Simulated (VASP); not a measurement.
# LaP under strain, part 2 of 2

How does the pressure of LaP answer to a change of volume? The bands are shown for each cell. All runs use PBEsol. Left out of this account: 1 further run (self-consistent run: a reference on another mesh). The start is a cell from a database of measured crystal structures.

VASP 6.6.1; PBEsol; plane waves and PAW (La, P).

Still holding for the runs below: Spin-orbit coupling is off here; with elements this heavy it splits and shifts levels by tenths of an eV or more.

So far, pressure (GPa): step 2 (bands, cell as listed) -1.82; step 3 (cell volume +4.0 %) -4.35; step 4 (cell volume +8.0 %) -6.43; step 5 (bands, sheared, principal strains -1.2, -0.4, +1.6 %) -1.79; step 6 (cell volume -4.0 %) 1.30.

## Step 7: Bands, volume times 0.92

The cell is scaled evenly once more. A prediction first. A parabola through the 4 pressures of evenly scaled cells so far, P = -1.81 -70.5 t +136 t² GPa with t = ln(V/V₁) and V₁ the volume at scale 1, gives 5.01 GPa at t = -0.0834.

Contents of INCAR:

```
SYSTEM = LaP
PREC = Accurate
ENCUT = 400
EDIFF = 1E-06
NELM = 100
ISMEAR = -1
SIGMA = 0.05
LREAL = .FALSE.
ALGO = Normal
GGA = PS
NBANDS = 20
LASPH = .TRUE.
LORBIT = 11
LWAVE = .FALSE.
LCHARG = .FALSE.
KPAR = 2
```

Contents of POSCAR:

```
LaP
1.0
    0.0000000000      2.9299238390      2.9299238390
    2.9299238390      0.0000000000      2.9299238390
    2.9299238390      2.9299238390      0.0000000000
La P
1 1
Direct
    0.0000000000      0.0000000000      0.0000000000
    0.5000000000      0.5000000000      0.5000000000
```

Contents of KPOINTS:

```
Automatic mesh
0
Gamma
11 11 11
0 0 0
```

Contents of KPOINTS_OPT:

```
Line mode
16
Line-mode
Reciprocal
  0.00000000   0.00000000   0.00000000 GAMMA
  0.50000000   0.00000000   0.50000000 X

  0.50000000   0.00000000   0.50000000 X
  0.50000000   0.25000000   0.75000000 W

  0.50000000   0.25000000   0.75000000 W
  0.37500000   0.37500000   0.75000000 K

  0.37500000   0.37500000   0.75000000 K
  0.00000000   0.00000000   0.00000000 GAMMA

  0.00000000   0.00000000   0.00000000 GAMMA
  0.50000000   0.50000000   0.50000000 L

  0.50000000   0.50000000   0.50000000 L
  0.62500000   0.25000000   0.62500000 U

  0.62500000   0.25000000   0.62500000 U
  0.50000000   0.25000000   0.75000000 W

  0.50000000   0.25000000   0.75000000 W
  0.50000000   0.50000000   0.50000000 L

  0.50000000   0.50000000   0.50000000 L
  0.37500000   0.37500000   0.75000000 K

  0.62500000   0.25000000   0.62500000 U
  0.50000000   0.00000000   0.50000000 X
```

The projector-augmented-wave data sets are La and P (PBE family, release 64).

Run with:

```
$ mpirun -np 2 vasp_std
```

Wall time 26 s (2 MPI ranks of Intel Xeon 6975P-C (Granite Rapids), shared host); peak memory 0.39 GiB; 50 s of CPU time.

This step gave:

| Quantity | Value |
| --- | --- |
| free energy (TOTEN) | -14.18 eV |
| energy at zero smearing | -14.18 eV |
| Fermi energy | 7.162 eV |
| pressure | 5.192 GPa |

Electronic bands along the path, in eV, zero at the Fermi level; # counts the bands kept:

```
          point     #1     #2     #3     #4     #5    #6    #7    #8
              Γ  -9.35   0.11   0.11   0.11   1.70  1.70  1.70  2.68
0.47 of the way  -8.64  -2.11  -0.24  -0.24   0.48  3.00  3.05  3.05
              X  -9.00  -0.73  -0.38  -0.03  -0.03  3.34  3.38  3.48
0.53 of the way  -8.71  -1.11  -0.85  -0.83   1.03  3.15  3.38  3.46
              W  -8.46  -1.83  -0.95  -0.95   2.34  2.34  3.42  3.42
0.53 of the way  -8.48  -1.74  -1.00  -0.92   1.63  2.91  3.35  3.43
              K  -8.50  -1.70  -0.98  -0.90   1.30  3.19  3.22  3.43
0.53 of the way  -8.34  -2.20  -1.46  -0.74   2.06  2.31  3.06  3.17
              Γ  -9.35   0.11   0.11   0.11   1.70  1.70  1.70  2.68
0.53 of the way  -8.36  -2.03  -1.24  -1.24   1.99  2.59  2.59  3.42
              L  -7.49  -3.31  -1.88  -1.88   2.72  3.14  3.14  3.51
0.53 of the way  -7.96  -2.65  -1.55  -1.38   2.33  3.00  3.14  3.44
              U  -8.50  -1.70  -0.98  -0.90   1.30  3.19  3.22  3.43
0.53 of the way  -8.48  -1.76  -1.00  -0.92   1.71  2.85  3.37  3.43
              W  -8.46  -1.83  -0.95  -0.95   2.34  2.34  3.42  3.42
0.53 of the way  -7.96  -2.65  -1.52  -1.39   2.49  2.77  3.22  3.43
              L  -7.49  -3.31  -1.88  -1.88   2.72  3.14  3.14  3.51
0.47 of the way  -7.87  -2.78  -1.62  -1.47   2.45  3.00  3.13  3.45
              K  -8.50  -1.70  -0.98  -0.90   1.30  3.19  3.22  3.43
      jump to U  -8.50  -1.70  -0.98  -0.90   1.30  3.19  3.22  3.43
0.47 of the way  -8.84  -0.94  -0.79  -0.39   0.47  3.30  3.33  3.46
              X  -9.00  -0.73  -0.38  -0.03  -0.03  3.34  3.38  3.48
```

Of the projections kept (La, P), the largest for each band there; the rest of the weight can lie on other orbitals:

```csv
point,#1,#2,#3,#4,#5,#6,#7,#8
Γ,P 0.90,P 0.64,P 0.64,P 0.64,La 1.00,La 1.00,La 1.00,La 1.00
X,P 0.89,P 0.66,La 1.00,P 0.67,P 0.67,La 1.00,La 0.99,La 1.00
W,P 0.83,P 0.62,P 0.55,P 0.55,La 0.89,La 0.89,La 1.00,La 1.00
K,P 0.83,P 0.56,P 0.60,P 0.60,La 0.85,La 0.98,La 1.00,La 1.00
Γ,P 0.90,P 0.64,P 0.64,P 0.64,La 1.00,La 1.00,La 1.00,La 1.00
L,P 0.78,P 0.57,P 0.56,P 0.56,La 1.00,La 1.00,La 1.00,La 1.00
```

 The pressure is 5.19 GPa. The parabola predicted 5.01 GPa, -0.18 GPa off.

## Step 8: Bands, atoms displaced by up to 0.02 Å

The atoms are moved off their sites at random, as a crude picture of disorder.

INCAR is that of step 7.

Contents of POSCAR:

```
LaP
1.0
    0.0000000000      3.0125000000      3.0125000000
    3.0125000000      0.0000000000      3.0125000000
    3.0125000000      3.0125000000      0.0000000000
La P
1 1
Direct
    0.0015350000      0.0016490000     -0.0067520000
    0.4993660000      0.5029520000      0.4979250000
```

KPOINTS is that of step 7.

KPOINTS_OPT is that of step 7.

Run with:

```
$ mpirun -np 2 vasp_std
```

The job ended after 2.1 min (2 MPI ranks; peak memory 1.6 GiB).

This step gave:

```
SCF cycles              : 16
irreducible k-points    : 666
symmetry operations     : 1
free energy (TOTEN)     : -14.22 eV
energy at zero smearing : -14.22 eV
Fermi energy            : 6.385 eV
pressure                : -1.769 GPa
```

The electronic bands at the labelled points (eV, zero at the Fermi level; # counts the bands kept):

```csv
point,#1,#2,#3,#4,#5,#6,#7,#8
Γ,-9.19,0.08,0.08,0.08,1.71,1.71,1.71,2.59
0.47 of the way,-8.61,-1.99,-0.27,-0.27,0.61,2.79,2.80,2.82
X,-8.80,-0.93,-0.23,-0.14,-0.10,2.99,3.02,3.10
0.47 of the way,-8.63,-0.98,-0.93,-0.79,0.86,2.89,3.02,3.09
W,-8.40,-1.71,-1.03,-1.03,2.21,2.21,3.05,3.05
0.47 of the way,-8.41,-1.67,-1.04,-1.01,1.68,2.63,3.01,3.06
K,-8.42,-1.65,-1.03,-0.95,1.32,2.88,2.90,3.06
0.47 of the way,-8.24,-2.30,-1.45,-0.83,2.10,2.36,2.84,2.93
Γ,-9.19,0.08,0.08,0.08,1.71,1.71,1.71,2.59
0.47 of the way,-8.54,-1.64,-0.96,-0.96,1.84,2.33,2.33,3.04
L,-7.68,-3.12,-1.71,-1.71,2.51,2.83,2.83,3.13
0.53 of the way,-8.02,-2.53,-1.43,-1.35,2.22,2.74,2.84,3.07
U,-8.42,-1.65,-1.03,-0.95,1.32,2.88,2.90,3.06
0.47 of the way,-8.41,-1.67,-1.04,-1.00,1.60,2.67,3.00,3.06
W,-8.40,-1.71,-1.03,-1.03,2.21,2.21,3.05,3.05
0.53 of the way,-8.02,-2.53,-1.42,-1.36,2.35,2.57,2.90,3.07
L,-7.68,-3.12,-1.71,-1.71,2.51,2.83,2.83,3.13
0.47 of the way,-7.95,-2.65,-1.49,-1.42,2.31,2.74,2.84,3.08
K,-8.42,-1.65,-1.03,-0.95,1.32,2.88,2.90,3.06
jump to U,-8.42,-1.65,-1.03,-0.95,1.32,2.88,2.90,3.06
0.47 of the way,-8.68,-0.97,-0.91,-0.44,0.53,2.96,2.99,3.09
X,-8.80,-0.93,-0.23,-0.14,-0.10,2.99,3.02,3.10
```

Of the projections kept (La, P), the largest for each band there; the rest of the weight can lie on other orbitals:

| point | #1 | #2 | #3 | #4 | #5 | #6 | #7 | #8 |
| --- | --- | --- | --- | --- | --- | --- | --- | --- |
| Γ | P 0.92 | P 0.65 | P 0.65 | P 0.65 | La 1.00 | La 1.00 | La 1.00 | La 1.00 |
| X | P 0.91 | P 0.69 | La 0.73 | P 0.69 | P 0.53 | La 1.00 | La 0.99 | La 1.00 |
| W | P 0.86 | P 0.63 | P 0.59 | P 0.59 | La 0.91 | La 0.91 | La 1.00 | La 1.00 |
| K | P 0.87 | P 0.58 | P 0.63 | P 0.62 | La 0.87 | La 0.98 | La 1.00 | La 1.00 |
| Γ | P 0.92 | P 0.65 | P 0.65 | P 0.65 | La 1.00 | La 1.00 | La 1.00 | La 1.00 |
| L | P 0.82 | P 0.59 | P 0.57 | P 0.57 | La 1.00 | La 1.00 | La 1.00 | La 1.00 |

 The pressure is -1.77 GPa, and the symmetry operations fall from 48 to 1.

## Step 9: The runs together

```
                                         cell      mesh  pressure (GPa)  gap (eV)
                               cell as listed  11×11×11           -1.82      none
                            volume times 1.04  11×11×11           -4.35      none
                            volume times 1.08  11×11×11           -6.43      none
sheared, principal strains -1.2, -0.4, +1.6 %  11×11×11           -1.79      none
                            volume times 0.96  11×11×11            1.30      none
                            volume times 0.92  11×11×11            5.19      none
              atoms displaced by up to 0.02 Å  11×11×11           -1.77      none
```

## Step 10: Outcome

| Item | Value |
| --- | --- |
| pressure, cell as listed | -1.82 GPa |
| pressure, volume times 1.04 | -4.35 GPa |
| pressure, volume times 1.08 | -6.43 GPa |
| pressure, sheared, principal strains -1.2, -0.4, +1.6 % | -1.79 GPa |
| pressure, volume times 0.96 | 1.30 GPa |
| pressure, volume times 0.92 | 5.19 GPa |
| pressure, atoms displaced by up to 0.02 Å | -1.77 GPa |
| bulk modulus at the listed volume, shape and positions held | 71.3 GPa |

What this shows: The slope of pressure against ln V at the listed volume gives a bulk modulus of 71.3 GPa at fixed shape and positions. Spin-orbit coupling is left out, and with elements this heavy it would split and shift bands near the Fermi level.

[Lines on the potential files, build, host, timing and source positions are cut from VASP's logs without a mark.]

[Logs are printed without paths, hosts, clocks, repeated set-up lines and the standing remarks that a program may print on its own settings, such as how far it seeks lower states.]

[Hosts, paths, dates, database ids (printed as entryN), source tags and the programs' standing remarks are cut or masked in the printed files.]

[A measured line is paired with the nearest computed mode of its activity, which favours agreement.]

[In band tables of VASP the shares of atoms and orbitals are scaled to a sum of 1 inside the atoms' spheres.]
